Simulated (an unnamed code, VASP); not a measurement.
# GaPO4 in two plane-wave programs

Wanted: the spread between two codes on one cell, functional and k mesh.

Method: plane waves, with VASP 6.6.1 beside it; single point at LDA, in the unnamed code.

### 1. Starting point

It takes space group P3_121 (No. 152, trigonal). The conventional cell has a = 4.899 Å, b = 4.899 Å, c = 11.034 Å, α = 90.00°, β = 90.00°, γ = 120.00°. Ga has 4 O at 1.81 to 1.82 Å nearest. Nearest to P lie 4 O at 1.52 to 1.53 Å. Nearest to O lie 1 P at 1.52 Å and 1 Ga at 1.82 Å. Nearest to O lie 1 P at 1.53 Å and 1 Ga at 1.81 Å. Farther neighbours and most contacts between anions are not listed.

### 2. VASP: single point, LDA

With cell and atoms fixed, the geometry can't cause a difference; cores, projectors, grids and the points listed under the comparison can.

Lines of VASP's logs that name or quote its potential files are left out.

The input, INCAR:

```
SYSTEM = GaPO4
PREC = Accurate
ENCUT = 520
EDIFF = 1E-07
NELM = 100
ISMEAR = 0
SIGMA = 0.01
LREAL = .FALSE.
ALGO = Normal
GGA = CA
NBANDS = 81
LORBIT = 11
LWAVE = .FALSE.
LCHARG = .FALSE.
KPAR = 4
NCORE = 2
```

The input, POSCAR:

```
GaPO4
1.0
    4.8990000000      0.0000000000      0.0000000000
   -2.4495000000      4.2426584531      0.0000000000
    0.0000000000      0.0000000000     11.0340000000
Ga P O
3 3 12
Direct
    0.5435000000      0.5435000000      0.0000000000
    0.0000000000      0.4565000000      0.6666666667
    0.4565000000      0.0000000000      0.3333333333
    0.5442000000      0.5442000000      0.5000000000
    0.0000000000      0.4558000000      0.1666666667
    0.4558000000      0.0000000000      0.8333333333
    0.5913000000      0.8627000000      0.4610333333
    0.1373000000      0.7286000000      0.7943666667
    0.2714000000      0.4087000000      0.1277000000
    0.8627000000      0.5913000000      0.5389666667
    0.7286000000      0.1373000000      0.2056333333
    0.4087000000      0.2714000000      0.8723000000
    0.5931000000      0.9100000000      0.9405333333
    0.0900000000      0.6831000000      0.2738666667
    0.3169000000      0.4069000000      0.6072000000
    0.9100000000      0.5931000000      0.0594666667
    0.6831000000      0.0900000000      0.7261333333
    0.4069000000      0.3169000000      0.3928000000
```

The input, KPOINTS:

```
Automatic mesh
0
Gamma
5 5 2
0 0 0
```

Potentials, in the order of the species: Ga_d, P and O (PBE family, release 64).

The run is started by

```console
$ mpirun -np 8 vasp_std
```

Numbers of over 12 decimals in the logs are rounded to 6 here.

The program printed:

```text
[banner, memory and clock lines left out]
running    8 mpi-ranks, on    1 nodes
 distrk:  each k-point on    2 cores,    4 groups
 distr:  one band on    2 cores,    1 groups

 POSCAR found type information on POSCAR GaP O
 POSCAR found :  3 types and      18 ions
|                                                                             |
|               ----> ADVICE to this user running VASP <----                  |
|                                                                             |
|     You have a (more or less) 'large supercell' and for larger cells it     |
|     might be more efficient to use real-space projection operators.         |
|     Therefore, try LREAL= Auto in the INCAR file.                           |
|     Mind: For very accurate calculation, you might also keep the            |
|     reciprocal projection scheme (i.e. LREAL=.FALSE.).                      |
|                                                                             |

|                                                                             |
|               ----> ADVICE to this user running VASP <----                  |
|                                                                             |
|     You enforced a specific xc type in the INCAR file but a different       |
|     [... a line on the potential file left out ...]
|     I HOPE YOU KNOW WHAT YOU ARE DOING!                                     |
|                                                                             |

 LDA part: xc-table for (Slater(with rela. corr.)+CA(PZ))
 , standard interpolation
 POSCAR, INCAR and KPOINTS ok, starting setup
 FFT: planning ... GRIDC
 FFT: planning ... GRID_SOFT
 FFT: planning ... GRID
 WAVECAR not read
 entering main loop
       N       E                     dE             d eps       ncg     rms          rms(c)
DAV:   1     0.180134499929E+04    0.18013E+04   -0.56169E+04  2013   0.212E+03
DAV:   2     0.230550818577E+03   -0.15708E+04   -0.14320E+04  1844   0.694E+02
DAV:   3    -0.123495637586E+03   -0.35405E+03   -0.34494E+03  1896   0.240E+02
DAV:   4    -0.152068416632E+03   -0.28573E+02   -0.28307E+02  2176   0.766E+01
DAV:   5    -0.153048608693E+03   -0.98019E+00   -0.97738E+00  2272   0.131E+01    0.385E+01
DAV:   6    -0.136281148979E+03    0.16767E+02   -0.56349E+01  2840   0.645E+01    0.190E+01
DAV:   7    -0.136549618892E+03   -0.26847E+00   -0.81219E+00  1904   0.102E+01    0.611E+00
DAV:   8    -0.136404488685E+03    0.14513E+00   -0.80575E-01  2536   0.515E+00    0.194E+00
DAV:   9    -0.136375361108E+03    0.29128E-01   -0.12771E-01  2896   0.413E+00    0.404E-01
DAV:  10    -0.136375253064E+03    0.10804E-03   -0.18935E-02  2397   0.104E+00    0.230E-01
DAV:  11    -0.136375230686E+03    0.22378E-04   -0.25523E-03  2496   0.282E-01    0.961E-02
DAV:  12    -0.136375281754E+03   -0.51068E-04   -0.37228E-04  2042   0.976E-02    0.226E-02
DAV:  13    -0.136375276978E+03    0.47754E-05   -0.57168E-05  3000   0.849E-02    0.916E-03
DAV:  14    -0.136375277232E+03   -0.25341E-06   -0.11686E-05  1872   0.157E-02    0.424E-03
DAV:  15    -0.136375277308E+03   -0.76165E-07   -0.75444E-07  2272   0.513E-03
   1 F= -.13637528E+03 E0= -.13637528E+03  d E =-.638552E-21
```

Hardware: 8 MPI ranks of AMD EPYC 9R45 (Zen 5), shared host.

OUTCAR, selected parts (step 2):

```text
ion  position               nearest neighbor table
   1  0.544  0.544  0.000-  13 1.81  16 1.81  12 1.82   9 1.82
   2  0.000  0.456  0.667-  17 1.81  15 1.81   8 1.82  10 1.82
   3  0.456  0.000  0.333-  14 1.81  18 1.81  11 1.82   7 1.82
   4  0.544  0.544  0.500-   7 1.52  10 1.52  18 1.53  15 1.53
   5  0.000  0.456  0.167-  11 1.52   9 1.52  14 1.53  16 1.53
   6  0.456  0.000  0.833-   8 1.52  12 1.52  17 1.53  13 1.53
   7  0.591  0.863  0.461-   4 1.52   3 1.82
   8  0.137  0.729  0.794-   6 1.52   2 1.82
   9  0.271  0.409  0.128-   5 1.52   1 1.82
  10  0.863  0.591  0.539-   4 1.52   2 1.82
  11  0.729  0.137  0.206-   5 1.52   3 1.82
  12  0.409  0.271  0.872-   6 1.52   1 1.82
  13  0.593  0.910  0.941-   6 1.53   1 1.81
  14  0.090  0.683  0.274-   5 1.53   3 1.81
  15  0.317  0.407  0.607-   4 1.53   2 1.81
  16  0.910  0.593  0.059-   5 1.53   1 1.81
  17  0.683  0.090  0.726-   6 1.53   2 1.81
  18  0.407  0.317  0.393-   4 1.53   3 1.81

  LATTYP: Found a hexagonal cell.
 ALAT       =     4.8990000000
 C/A-ratio  =     2.2522963870

 Subroutine GETGRP returns: Found  6 space group operations
 (whereof  2 operations were pure point group operations)

The static configuration has the point symmetry C_2 .
 The point group associated with its full space group is D_3 .

 Found     10 irreducible k-points:

   k-points           NKPTS =     10   k-points in BZ     NKDIM =     10   number of bands    NBANDS=     81

   dimension x,y,z NGX =    36 NGY =   36 NGZ =   84
   dimension x,y,z NGXF=    72 NGYF=   72 NGZF=  168

   ENCUT  =  520.0 eV  38.22 Ry    6.18 a.u.   9.11  9.11 20.52*2*pi/ulx,y,z

   NELECT =     126.0000    total number of electrons

 k-points in reciprocal lattice and weights: Automatic mesh
   0.00000000  0.00000000  0.00000000       0.020
   0.20000000  0.00000000  0.00000000       0.120
   0.40000000  0.00000000  0.00000000       0.120
   0.20000000  0.20000000  0.00000000       0.120
   0.40000000  0.20000000  0.00000000       0.120
   0.00000000  0.00000000  0.50000000       0.020
   0.20000000  0.00000000  0.50000000       0.120
   0.40000000  0.00000000  0.50000000       0.120
   0.20000000  0.20000000  0.50000000       0.120
   0.40000000  0.20000000  0.50000000       0.120

 average (electrostatic) potential at core
       1 -66.8887       2 -66.8887       3 -66.8887       4 -87.6005       5 -87.6005
       6 -87.6005       7 -72.7785       8 -72.7785       9 -72.7785      10 -72.7785
      11 -72.7785      12 -72.7785      13 -72.6988      14 -72.6988      15 -72.6988
      16 -72.6988      17 -72.6988      18 -72.6988

 E-fermi :   0.5947

 k-point     1 :       0.0000    0.0000    0.0000
  band No.  band energies     occupation
    ...
     59       0.0676      2.00000
     60       0.0676      2.00000
     61       0.3611      2.00000
     62       0.4292      2.00000
     63       0.4292      2.00000
     64       5.1865      0.00000
     65       6.9010      0.00000
     66       6.9010      0.00000
     67       8.9843      0.00000
     68       8.9843      0.00000
    ...

 k-point     2 :       0.2000    0.0000    0.0000
  band No.  band energies     occupation
    ...
     59       0.0198      2.00000
     60       0.0835      2.00000
     61       0.3505      2.00000
     62       0.4153      2.00000
     63       0.4760      2.00000
     64       5.7558      0.00000
     65       6.9908      0.00000
     66       7.1442      0.00000
     67       8.8712      0.00000
     68       9.0911      0.00000
    ...

 k-point     3 :       0.4000    0.0000    0.0000
  band No.  band energies     occupation
    ...
     59       0.1547      2.00000
     60       0.1742      2.00000
     61       0.3574      2.00000
     62       0.4749      2.00000
     63       0.5159      2.00000
     64       6.7751      0.00000
     65       7.0703      0.00000
     66       7.4432      0.00000
     67       8.6842      0.00000
     68       9.1332      0.00000
    ...

  Total        0.9156476      0.9156476      0.2353529     -0.0000000      0.0000000      0.0000000
  in kB        6.3967659      6.3967659      1.6441886     -0.0000000      0.0000000      0.0000000
  external PRESSURE =       4.8125735 kB  Pullay stress =       0.0000000 kB

  energy-cutoff  :      520.00
  volume of cell :      229.34
      direct lattice vectors                 reciprocal lattice vectors
     4.899000000  0.000000000  0.000000000     0.204123290  0.117850637  0.000000000
    -2.449500000  4.242658453  0.000000000     0.000000000  0.235701273  0.000000000
     0.000000000  0.000000000 11.034000000     0.000000000  0.000000000  0.090628965

 POSITION                                       TOTAL-FORCE (eV/Angst)
 -----------------------------------------------------------------------------------
      1.33130      2.30588      0.00000         0.030422      0.052692      0.000000
     -1.11820      1.93677      7.35600         0.030422     -0.052692      0.000000
      2.23639      0.00000      3.67800        -0.060843     -0.000000      0.000000
      1.33302      2.30885      5.51700        -0.219479     -0.380148      0.000000
     -1.11648      1.93380      1.83900        -0.219479      0.380148      0.000000
      2.23296      0.00000      9.19500         0.438957     -0.000000      0.000000
      0.78360      3.66014      5.08704        -0.291299      0.599143     -0.240522
     -1.11207      3.09120      8.76504        -0.373223     -0.551844     -0.240522
      0.32848      1.73397      1.40904         0.664523     -0.047299     -0.240522
      2.77798      2.50868      5.94696         0.664523      0.047299      0.240522
      3.23310      0.58252      2.26896        -0.291299     -0.599143      0.240522
      1.33743      1.15146      9.62496        -0.373223      0.551844      0.240522
      0.67655      3.86082     10.37784         0.171258     -0.203069      0.361680
     -1.23234      2.89816      3.02184         0.090234      0.249849      0.361680
      0.55579      1.72634      6.69984        -0.261492     -0.046779      0.361680
      3.00529      2.51632      0.65616        -0.261492      0.046779     -0.361680
      3.12605      0.38184      8.01216         0.171258      0.203069     -0.361680
      1.21716      1.34450      4.33416         0.090234     -0.249849     -0.361680
 -----------------------------------------------------------------------------------
    total drift:                                0.000003      0.000005     -0.000001

  FREE ENERGIE OF THE ION-ELECTRON SYSTEM (eV)
  ---------------------------------------------------
  free  energy   TOTEN  =      -136.3752773081 eV

  energy  without entropy=     -136.3752773081  energy(sigma->0) =     -136.37527731

 total charge
# of ion       s       p       d       tot
------------------------------------------
    1        0.691   0.856  10.310  11.857
    2        0.691   0.856  10.310  11.857
    3        0.691   0.856  10.310  11.857
    4        0.906   1.541   0.000   2.447
    5        0.906   1.541   0.000   2.447
    6        0.906   1.541   0.000   2.447
    7        1.545   3.625   0.000   5.169
    8        1.545   3.625   0.000   5.169
    9        1.545   3.625   0.000   5.169
   10        1.545   3.625   0.000   5.169
   11        1.545   3.625   0.000   5.169
   12        1.545   3.625   0.000   5.169
   13        1.543   3.622   0.000   5.165
   14        1.543   3.622   0.000   5.165
   15        1.543   3.622   0.000   5.165
   16        1.543   3.622   0.000   5.165
   17        1.543   3.622   0.000   5.165
   18        1.543   3.622   0.000   5.165
--------------------------------------------------
tot         23.317  50.675  30.930 104.922

[... 3 further parts left out ...]
```

The PAW data sets were made with PBE, though LDA sets exist; this is a small mismatch.

(Continued in part 2 of 2.)

[Lines on the potential files, build, host, timing and source positions are cut from VASP's logs without a mark.]

[Logs are printed without paths, hosts, clocks, repeated set-up lines and the standing remarks that a program may print on its own settings, such as how far it seeks lower states.]

[Hosts, paths, dates, database ids (printed as entryN), source tags and the programs' standing remarks are cut or masked in the printed files.]

[VASP's PBE data sets in a run with another functional are called a small mismatch above; for pressures it isn't always small: they can move by 1 GPa and more.]
